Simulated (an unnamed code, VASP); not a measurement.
# MoSe2 in two plane-wave programs

Wanted: the spread between two codes on one cell, functional and k mesh.

Calculated with the unnamed code; plane waves, with VASP 6.6.1 beside it; band structure at PBE and G0W0 gap at PBE.

The database entry behind the starting cell has ideal inner coordinates that were not refined, so it need not match the best structure at ambient conditions.

## Step 1: Set-up

It takes space group P6_3/mmc (No. 194, hexagonal). The conventional cell has a = 3.288 Å, b = 3.288 Å, c = 12.900 Å, α = 90.00°, β = 90.00°, γ = 120.00°. Mo has 6 Se at 2.49 Å nearest. Se has 3 Mo at 2.49 Å nearest. Farther neighbours and most contacts between anions are not listed.

## Step 2: unnamed code: band structure, PBE

The unnamed code runs on its default PAW (the set named soft_2) files.

The same path points are solved in both programs, so levels can be compared one by one.

Input file input.yaml:

```yaml
crystal:
  lattice:
    - [3.288, 0.0, 0.0]
    - [-1.644, 2.8474915276, 0.0]
    - [0.0, 0.0, 12.9]
  atoms:
    - { symbol: Mo, position: [0.3333333333, 0.6666666667, 0.25] }
    - { symbol: Mo, position: [0.6666666667, 0.3333333333, 0.75] }
    - { symbol: Se, position: [0.3333333333, 0.6666666667, 0.625] }
    - { symbol: Se, position: [0.6666666667, 0.3333333333, 0.125] }
    - { symbol: Se, position: [0.3333333333, 0.6666666667, 0.875] }
    - { symbol: Se, position: [0.6666666667, 0.3333333333, 0.375] }
hamiltonian:
  xc: pbe
  pseudopotentials: { kind: paw }
kpoints:
  mp_grid: { grid: [6, 6, 2] }
  band_path:
    path:
      - [0.0, 0.0, 0.0]
      - [0.13636, 0.0, 0.0]
      - [0.31818, 0.0, 0.0]
      - [0.5, 0.0, 0.0]
      - [0.4697, 0.06061, 0.0]
      - [0.40909, 0.18182, 0.0]
      - [0.34848, 0.30303, 0.0]
      - [0.30303, 0.30303, 0.0]
      - [0.18182, 0.18182, 0.0]
      - [0.06061, 0.06061, 0.0]
      - [0.0, 0.0, 0.0]
      - [0.0, 0.0, 0.18182]
      - [0.0, 0.0, 0.36364]
      - [0.0, 0.0, 0.5]
      - [0.13636, 0.0, 0.5]
      - [0.31818, 0.0, 0.5]
      - [0.5, 0.0, 0.5]
      - [0.4697, 0.06061, 0.5]
      - [0.40909, 0.18182, 0.5]
      - [0.34848, 0.30303, 0.5]
      - [0.30303, 0.30303, 0.5]
      - [0.18182, 0.18182, 0.5]
      - [0.06061, 0.06061, 0.5]
      - [0.5, 0.0, 0.5]
      - [0.5, 0.0, 0.31818]
      - [0.5, 0.0, 0.13636]
      - [0.5, 0.0, 0.0]
      - [0.33333, 0.33333, 0.13636]
      - [0.33333, 0.33333, 0.31818]
      - [0.33333, 0.33333, 0.5]
    npoints: 1
scf:
  occupations: { method: gaussian, width: 0.01 }
  n_extra_bands: 9
output:
  forces: true
  stress: true
  eigenvalues: true
  write_density: true
  write_potential: true
  elf: true
  volumetric_format: npy
```

Launch:

```
> dft run input.yaml --threads 4 --pin off --max-ram 9216MiB --backend cpu --events-out ev --progress --plain --runs-dir out
```

Numbers of over 12 decimals in the logs are rounded to 6 here.

The program printed:

```text
scf.n_extra_bands = 9 over 46 filled bands (N_el = 92.0): the run solves 55 bands
Engine: dft, aarch64-unknown-linux-gnu
Pseudopotentials: kind: paw
Pseudopotential: Mo, paw, valence charge 14, recommended cutoff 420 eV (normal), Mo.paw
Pseudopotential: Se, paw, valence charge 16, recommended cutoff 420 eV (normal), Se.paw
Functional definition: PBE
  parameter kappa = 0.804
  parameter beta = 0.066725
  exchange = pbe_x(kappa = kappa, mu = beta*pi^2/3)
  correlation = pbe_c(beta = beta)
Crystal: 6 atoms, lattice volume = 120.777 Å³
Basis set: ecut = 420 eV, 2395 PW (Γ), exchange–correlation on 48×48×180 points (8 copies of the dense FFT grid, shifted against one another)
Bands: 55, of which v1, the nominal top of the filled ones, is band 46 counted from 1 (45 counted from 0)
Symmetry: 24 space group operations
Space group: P63/mmc (ITA 194), of the structure as read, at distance tolerance 4.9e-5 Å
k-points: 14 of 72
Non-local potential: Mo, projectors of the file, l = 0: 3, l = 1: 2, l = 2: 2, l = 3: 1
Non-local potential: Se, projectors of the file, l = 0: 2, l = 1: 2, l = 2: 3, l = 3: 1
PAW form: soft (Blöchl's): semilocal exchange-correlation on the pseudo side does not see the compensation charge
PAW one-centre angular grid: Mo, 590 points (default); XC on 64 Gauss nodes
PAW one-centre angular grid: Se, 590 points (default); XC on 64 Gauss nodes
Initial density: superposition of atomic densities (neutral atoms: chi_scale 0, normalization atom), corrected by the library's trained network
Initial wavefunctions: pseudopotential atomic-orbital guess
Functional: x = pbe(κ = 0.804, μ = 0.219515), c = pbe(β = 0.066725)
SCF iter   1: F=—  HF=-31792.205758 eV  |F-HF|=—  |Δ(HF+E_count)|=         —  Δρ=4.87e-3  dr2=7.61e-3  ethr=1.77e-3  ⟨swp⟩=6.5  Hψ=2691  notcnv=0
preconditioner: auto → Resta (q_TF=auto, 2.607 Å⁻¹)  ε∞=6.8  [insulator: Δε(μ)=0.895 eV  Ē_g=8.424 eV  σ=0.010 eV  W_gap=1.00  n_scr=40 (ndim 8)  ℏωp=20.3 eV  f_vac=0.059  D(μ)=0.00/eV (n_scr^D=0)  ε∞_Penn≈6.8]
SCF iter   2: F=—  HF=-31792.214751 eV  |F-HF|=—  |Δ(HF+E_count)|=   8.99e-3  Δρ=2.81e-3  dr2=2.37e-3  ethr=8.28e-6  ⟨swp⟩=2.1  Hψ=1308  notcnv=0  defer=16
SCF iter   3: F=—  HF=-31792.218826 eV  |F-HF|=—  |Δ(HF+E_count)|=   4.07e-3  Δρ=9.22e-4  dr2=1.56e-3  ethr=2.58e-6  ⟨swp⟩=2.1  Hψ=1208  notcnv=0  defer=16
SCF iter   4: F=—  HF=-31792.218824 eV  |F-HF|=—  |Δ(HF+E_count)|=   1.73e-6  Δρ=1.09e-4  dr2=8.89e-6  ethr=1.69e-6  ⟨swp⟩=2.2  Hψ=1094  notcnv=0  defer=16
SCF iter   5: F=—  HF=-31792.218817 eV  |F-HF|=—  |Δ(HF+E_count)|=   7.56e-6  Δρ=3.19e-5  dr2=1.55e-6  ethr=9.67e-9  ⟨swp⟩=2.0  Hψ=1334  notcnv=0  defer=16
SCF iter   6: F=—  HF=-31792.218818 eV  |F-HF|=—  |Δ(HF+E_count)|=   1.01e-6  Δρ=9.98e-6  dr2=3.29e-7  ethr=1.69e-9  ⟨swp⟩=2.0  Hψ=981  notcnv=0  defer=16
SCF iter   7: F=-31792.218818 eV  HF=-31792.218818 eV  |F-HF|=2.05e-8  |Δ(HF+E_count)|=   1.01e-7  Δρ=3.97e-6  dr2=3.63e-8  ethr=1.09e-10  ⟨swp⟩=12.9  Hψ=5357  notcnv=0
SCF 1 converged in 7 iterations: F = -31792.218818 eV  dr2 = 3.63e-8
  greatest PAW one-centre occupation: 1.000 electrons in one spin orbital (limit 2), on the Se atom at site 5 (counted from 0), in its partial waves of l = 2
NSCF: frozen V_eff on 30 k-points
SCF converged after 7 iterations
Free energy (F): -31792.218818 eV
Harris-Foulkes:  -31792.218818 eV  (|F-HF|=2.05e-8)
Internal energy: -31792.218818 eV  (E = F + TS)
E sigma→0 (E₀):  -31792.218818 eV
Fermi energy:    13.030211 eV
--- Per-component energies (eV) ---
  E_band       = -1628.648966
  E_kinetic    = 1365.639891
  E_local      = -12145.303957  (includes V_loc(G=0)·N_el)
  E_nonlocal   = -2095.751596
  E_hartree    = 5758.058929
  E_xc         = -788.293542
  E_vxc        = -856.828411  (∫ρ·V_xc dr)
  E_paw        = -14048.199840  (= ΣΔE_a)
  E_vpaw       = 587.484509  (= ΣTr[D̂ρ^β])
  E_aug_tail   = -0.002290  (compensation charges beyond the density's cutoff)
  E_ewald      = -9838.366413
  E_smearing   = -0.000000  (= −TS)
  E_closure    = 0.000000  (closes the sum)
  Σ components = -31792.218818   (vs F -31792.218818, Δ=0.00e0)
--- Forces (eV/Å), atoms counted from 1 ---
  atom   1  Mo    -0.00000000    -0.00000000    -0.00000000
  atom   2  Mo     0.00000000     0.00000000     0.00000000
  atom   3  Se    -0.00000000     0.00000000    -1.10841561
  atom   4  Se    -0.00000000    -0.00000000    -1.10841561
  atom   5  Se    -0.00000000     0.00000000     1.10841561
  atom   6  Se    -0.00000000    -0.00000000     1.10841561
  max |Σ_I F_I| component: 2.22e-16 eV/Å
--- Stress (GPa, compression-positive) ---
        6.215419       0.000000       0.000000
        0.000000       6.215419       0.000000
        0.000000       0.000000      11.661220
  P = ⅓ Tr σ = 8.0307 GPa (80.307 kbar)
--- Band table (eV; the first three rows and the last of 14) ---
  k-point 0: bands = [... 42 lower, 10.7567, 11.5052, 11.7086, 12.5863, 14.9949, 14.9949, 15.0456, 15.0456, ... 5 higher]
  k-point 1: bands = [... 42 lower, 10.7373, 10.7373, 12.3905, 12.3905, 15.0123, 15.0123, 15.0123, 15.0123, ... 5 higher]
  k-point 2: bands = [... 42 lower, 10.7810, 11.4746, 11.7416, 11.9035, 14.1867, 14.4440, 14.7269, 14.7677, ... 5 higher]
  k-point 13: bands = [... 42 lower, 9.9790, 9.9790, 12.0029, 12.0029, 13.4761, 13.4761, 14.7969, 14.7969, ... 5 higher]
```

The job ended after 3 s (4 threads of Arm Neoverse V1, shared host; peak memory 0.48 GiB).

## Step 3: VASP: band structure, PBE

The same cell, functional, mesh and smearing now go to VASP, with its own data sets and cutoff.

Lines of VASP's logs that name or quote its potential files are left out.

Input file INCAR:

```
SYSTEM = MoSe2
PREC = Accurate
ENCUT = 370
EDIFF = 1E-08
NELM = 100
ISMEAR = 0
SIGMA = 0.01
LREAL = .FALSE.
ALGO = Normal
GGA = PE
NBANDS = 32
LASPH = .TRUE.
LORBIT = 11
LWAVE = .TRUE.
LCHARG = .FALSE.
KPAR = 8
```

Input file POSCAR:

```
MoSe2
1.0
    3.2880000000      0.0000000000      0.0000000000
   -1.6440000000      2.8474915276      0.0000000000
    0.0000000000      0.0000000000     12.9000000000
Mo Se
2 4
Direct
    0.3333333333      0.6666666667      0.2500000000
    0.6666666667      0.3333333333      0.7500000000
    0.3333333333      0.6666666667      0.6250000000
    0.6666666667      0.3333333333      0.1250000000
    0.3333333333      0.6666666667      0.8750000000
    0.6666666667      0.3333333333      0.3750000000
```

Input file KPOINTS:

```
Automatic mesh
0
Gamma
6 6 2
0 0 0
```

Input file KPOINTS_OPT:

```
Line mode
12
Line-mode
Reciprocal
  0.00000000   0.00000000   0.00000000 GAMMA
  0.50000000   0.00000000   0.00000000 M

  0.50000000   0.00000000   0.00000000 M
  0.33333333   0.33333333   0.00000000 K

  0.33333333   0.33333333   0.00000000 K
  0.00000000   0.00000000   0.00000000 GAMMA

  0.00000000   0.00000000   0.00000000 GAMMA
  0.00000000   0.00000000   0.50000000 A

  0.00000000   0.00000000   0.50000000 A
  0.50000000   0.00000000   0.50000000 L

  0.50000000   0.00000000   0.50000000 L
  0.33333333   0.33333333   0.50000000 H

  0.33333333   0.33333333   0.50000000 H
  0.00000000   0.00000000   0.50000000 A

  0.50000000   0.00000000   0.50000000 L
  0.50000000   0.00000000   0.00000000 M

  0.33333333   0.33333333   0.00000000 K
  0.33333333   0.33333333   0.50000000 H
```

Potentials, in the order of the species: Mo_sv_GW and Se_GW (PBE family, release 64).

Launch:

```
> mpirun -np 8 vasp_std
```

The program printed:

```text
[banner, memory and clock lines left out]
running    8 mpi-ranks, on    1 nodes
 distrk:  each k-point on    1 cores,    8 groups
 distr:  one band on    1 cores,    1 groups

 POSCAR found type information on POSCAR MoSe
 POSCAR found :  2 types and       6 ions
|                                                                             |
|           W    W    AA    RRRRR   N    N  II  N    N   GGGG   !!!           |
|           W    W   A  A   R    R  NN   N  II  NN   N  G    G  !!!           |
|           W    W  A    A  R    R  N N  N  II  N N  N  G       !!!           |
|           W WW W  AAAAAA  RRRRR   N  N N  II  N  N N  G  GGG   !            |
|           WW  WW  A    A  R   R   N   NN  II  N   NN  G    G                |
|           W    W  A    A  R    R  N    N  II  N    N   GGGG   !!!           |
|                                                                             |
|     For optimal performance we recommend to set                             |
|       NCORE = 2 up to number-of-cores-per-socket                            |
|     NCORE specifies how many cores store one orbital (NPAR=cpu/NCORE).      |
|     This setting can greatly improve the performance of VASP for DFT.       |
|     The default, NCORE=1 might be grossly inefficient on modern             |
|     multi-core architectures or massively parallel machines. Do your        |
|     Unfortunately you need to use the default for GW and RPA                |
|     calculations (for HF NCORE is supported but not extensively tested      |
|     yet).                                                                   |
|                                                                             |

 LDA part: xc-table for (Slater+PW92), standard interpolation
 POSCAR, INCAR and KPOINTS ok, starting setup
 FFT: planning ... GRIDC
 FFT: planning ... GRID_SOFT
 FFT: planning ... GRID
 WAVECAR not read
 entering main loop
       N       E                     dE             d eps       ncg     rms          rms(c)
DAV:   1     0.377631196420E+03    0.37763E+03   -0.24168E+04  1040   0.120E+03
DAV:   2    -0.123053295790E+02   -0.38994E+03   -0.38118E+03  1360   0.493E+02
DAV:   3    -0.450856445170E+02   -0.32780E+02   -0.32524E+02  1248   0.127E+02
DAV:   4    -0.466333480929E+02   -0.15477E+01   -0.15422E+01  1408   0.311E+01
DAV:   5    -0.466979363698E+02   -0.64588E-01   -0.64459E-01  1408   0.534E+00    0.134E+01
DAV:   6    -0.427530098875E+02    0.39449E+01   -0.42134E+01  1536   0.430E+01    0.685E+00
DAV:   7    -0.413407347669E+02    0.14123E+01   -0.97862E+00  1584   0.212E+01    0.356E+00
DAV:   8    -0.412923474182E+02    0.48387E-01   -0.65181E-01  1264   0.484E+00    0.766E-01
DAV:   9    -0.412969712401E+02   -0.46238E-02   -0.65899E-02  1488   0.138E+00    0.354E-01
DAV:  10    -0.412957008871E+02    0.12704E-02   -0.91622E-03  1576   0.863E-01    0.114E-01
DAV:  11    -0.412956705133E+02    0.30374E-04   -0.10718E-03  1432   0.229E-01    0.402E-02
DAV:  12    -0.412956760994E+02   -0.55861E-05   -0.22772E-04  1136   0.759E-02    0.133E-02
DAV:  13    -0.412956798656E+02   -0.37662E-05   -0.65923E-05  1512   0.444E-02    0.897E-03
DAV:  14    -0.412956796819E+02    0.18368E-06   -0.11030E-05  1448   0.230E-02    0.148E-03
DAV:  15    -0.412956800662E+02   -0.38429E-06   -0.11035E-06  1168   0.525E-03    0.603E-04
DAV:  16    -0.412956801008E+02   -0.34581E-07   -0.14560E-07  1232   0.203E-03    0.208E-04
DAV:  17    -0.412956801713E+02   -0.70479E-07   -0.20198E-08   904   0.848E-04    0.126E-04
DAV:  18    -0.412956801394E+02    0.31844E-07   -0.24226E-09   768   0.463E-04    0.651E-05
DAV:  19    -0.412956801473E+02   -0.79126E-08   -0.66408E-10   784   0.231E-04
   1 F= -.41295680E+02 E0= -.41295680E+02  d E =0.000000E+00
 Start KPOINTS_OPT (optional k-point list driver)
k-point batch [1-14\108]
       N       E                     dE             ncg
DAV:   1    -0.134114883788E+04   -0.13389E+05     1064
DAV:   2    -0.688380986553E+04   -0.55427E+04     1336
DAV:   3    -0.735867178189E+04   -0.47486E+03     1264
DAV:   4    -0.738366271517E+04   -0.24991E+02     1416
DAV:   5    -0.738477208307E+04   -0.11094E+01     1504
DAV:   6    -0.738483106822E+04   -0.58985E-01     1488
DAV:   7    -0.738483773158E+04   -0.66634E-02     1456
DAV:   8    -0.738483858081E+04   -0.84922E-03     1480
DAV:   9    -0.738483868035E+04   -0.99541E-04     1232
DAV:  10    -0.738483869147E+04   -0.11117E-04     1272
DAV:  11    -0.738483869281E+04   -0.13445E-05      952
DAV:  12    -0.738483869299E+04   -0.17464E-06      792
DAV:  13    -0.738483869301E+04   -0.22422E-07      776
DAV:  14    -0.738483869301E+04   -0.36644E-08      784
[...]
k-point batch [99-108\108]
       N       E                     dE             ncg
DAV:   1     0.548858694609E+04   -0.19536E+05      744
DAV:   2     0.178161752552E+04   -0.37070E+04      952
DAV:   3     0.147909736342E+04   -0.30252E+03      864
DAV:   4     0.146137584523E+04   -0.17722E+02     1000
DAV:   5     0.146052675158E+04   -0.84909E+00     1008
DAV:   6     0.146046768588E+04   -0.59066E-01     1072
DAV:   7     0.146046350435E+04   -0.41815E-02      928
DAV:   8     0.146046305812E+04   -0.44623E-03     1064
DAV:   9     0.146046302624E+04   -0.31881E-04      848
DAV:  10     0.146046302348E+04   -0.27618E-05      840
DAV:  11     0.146046302329E+04   -0.19102E-06      536
DAV:  12     0.146046302327E+04   -0.16175E-07      560
DAV:  13     0.146046302327E+04   -0.12187E-08      520
 writing wavefunctions
```

From OUTCAR (step 3):

```text
ion  position               nearest neighbor table
   1  0.333  0.667  0.250-   4 2.49   6 2.49   4 2.49   6 2.49   4 2.49   6 2.49
   2  0.667  0.333  0.750-   3 2.49   5 2.49   3 2.49   5 2.49   3 2.49   5 2.49
   3  0.333  0.667  0.625-   2 2.49   2 2.49   2 2.49
   4  0.667  0.333  0.125-   1 2.49   1 2.49   1 2.49
   5  0.333  0.667  0.875-   2 2.49   2 2.49   2 2.49
   6  0.667  0.333  0.375-   1 2.49   1 2.49   1 2.49

  LATTYP: Found a hexagonal cell.
 ALAT       =     3.2880000000
 C/A-ratio  =     3.9233576642

 Subroutine GETGRP returns: Found 24 space group operations
 (whereof 12 operations were pure point group operations)

The static configuration has the point symmetry D_3d.
 The point group associated with its full space group is D_6h.

 Found     14 irreducible k-points:

   k-points           NKPTS =     14   k-points in BZ     NKDIM =     14   number of bands    NBANDS=     32

   dimension x,y,z NGX =    24 NGY =   24 NGZ =   84
   dimension x,y,z NGXF=    48 NGYF=   48 NGZF=  168

   ENCUT  =  370.0 eV  27.19 Ry    5.21 a.u.   5.16  5.16 20.23*2*pi/ulx,y,z

   NELECT =      52.0000    total number of electrons

 k-points in reciprocal lattice and weights: Automatic mesh
   0.00000000  0.00000000  0.00000000       0.014
   0.16666667  0.00000000  0.00000000       0.083
   0.33333333  0.00000000  0.00000000       0.083
   0.50000000 -0.00000000  0.00000000       0.042
   0.16666667  0.16666667  0.00000000       0.083
   0.33333333  0.16666667  0.00000000       0.167
   0.33333333  0.33333333  0.00000000       0.028
   0.00000000  0.00000000  0.50000000       0.014
   0.16666667  0.00000000  0.50000000       0.083
[...]
0.33333333  0.16666667  0.50000000       0.167
   0.33333333  0.33333333  0.50000000       0.028

 average (electrostatic) potential at core
       1-100.6189       2-100.6189       3 -52.0898       4 -52.0898       5 -52.0898
       6 -52.0898

 E-fermi :   6.7613

 k-point     1 :       0.0000    0.0000    0.0000
  band No.  band energies     occupation
    ...
     22       4.7088      2.00000
     23       4.7088      2.00000
     24       5.4607      2.00000
     25       5.6685      2.00000
     26       6.5468      2.00000
     27       8.9511      0.00000
     28       8.9514      0.00000
     29       9.0018      0.00000
     30       9.0039      0.00000
     31       9.2563      0.00000
    ...

 k-point     2 :       0.1667    0.0000    0.0000
  band No.  band energies     occupation
    ...
     22       4.1752      2.00000
     23       4.7367      2.00000
     24       5.4305      2.00000
     25       5.7041      2.00000
     26       5.8625      2.00000
     27       8.1426      0.00000
     28       8.3959      0.00000
     29       8.6859      0.00000
     30       8.7258      0.00000
     31       8.7547      0.00000
    ...

 k-point     3 :       0.3333    0.0000    0.0000
  band No.  band energies     occupation
    ...
     22       4.7594      2.00000
     23       4.7610      2.00000
     24       4.8712      2.00000
     25       4.8724      2.00000
     26       5.0897      2.00000
     27       7.8212      0.00000
     28       8.0215      0.00000
     29       8.1824      0.00000
     30       8.5455      0.00000
     31       8.8529      0.00000
    ...

  Total        4.6522158      4.6522158      8.8661682      0.0000000     -0.0000000      0.0000000
  in kB       61.7143954     61.7143954    117.6149664      0.0000000     -0.0000000      0.0000000
  external PRESSURE =      80.3479191 kB  Pullay stress =       0.0000000 kB

  energy-cutoff  :      370.00
  volume of cell :      120.78
      direct lattice vectors                 reciprocal lattice vectors
     3.288000000  0.000000000  0.000000000     0.304136253  0.175593148  0.000000000
    -1.644000000  2.847491528  0.000000000     0.000000000  0.351186295  0.000000000
     0.000000000  0.000000000 12.900000000     0.000000000  0.000000000  0.077519380

 POSITION                                       TOTAL-FORCE (eV/Angst)
 -----------------------------------------------------------------------------------
     -0.00000      1.89833      3.22500        -0.000000     -0.000000      0.000000
      1.64400      0.94916      9.67500         0.000000      0.000000      0.000000
     -0.00000      1.89833      8.06250        -0.000000      0.000000     -1.147369
      1.64400      0.94916      1.61250        -0.000000     -0.000000     -1.147369
     -0.00000      1.89833     11.28750        -0.000000      0.000000      1.147369
      1.64400      0.94916      4.83750        -0.000000     -0.000000      1.147369
 -----------------------------------------------------------------------------------
    total drift:                               -0.000000      0.000000     -0.000000

  FREE ENERGIE OF THE ION-ELECTRON SYSTEM (eV)
  ---------------------------------------------------
  free  energy   TOTEN  =       -41.2956801473 eV

  energy  without entropy=      -41.2956801473  energy(sigma->0) =      -41.29568015

 total charge
# of ion       s       p       d       f       tot
--------------------------------------------------
    1        2.105   6.030   3.117   0.023  11.275
    2        2.105   6.030   3.117   0.023  11.275
    3        1.469   2.315   0.071   0.000   3.855
    4        1.469   2.315   0.071   0.000   3.855
    5        1.469   2.315   0.071   0.000   3.855
    6        1.469   2.315   0.071   0.000   3.855
--------------------------------------------------
tot         10.086  21.319   6.518   0.047  37.970

[... 3 further parts left out ...]
```

This run has no spin polarisation, so a moment on Mo, if there is one, isn't seen.

[end of part 1 of 2]

[Lines on the potential files, build, host, timing and source positions are cut from VASP's logs without a mark.]

[Logs are printed without paths, hosts, clocks, repeated set-up lines and the standing remarks that a program may print on its own settings, such as how far it seeks lower states.]

[Hosts, paths, dates, database ids (printed as entryN), source tags and the programs' standing remarks are cut or masked in the printed files.]
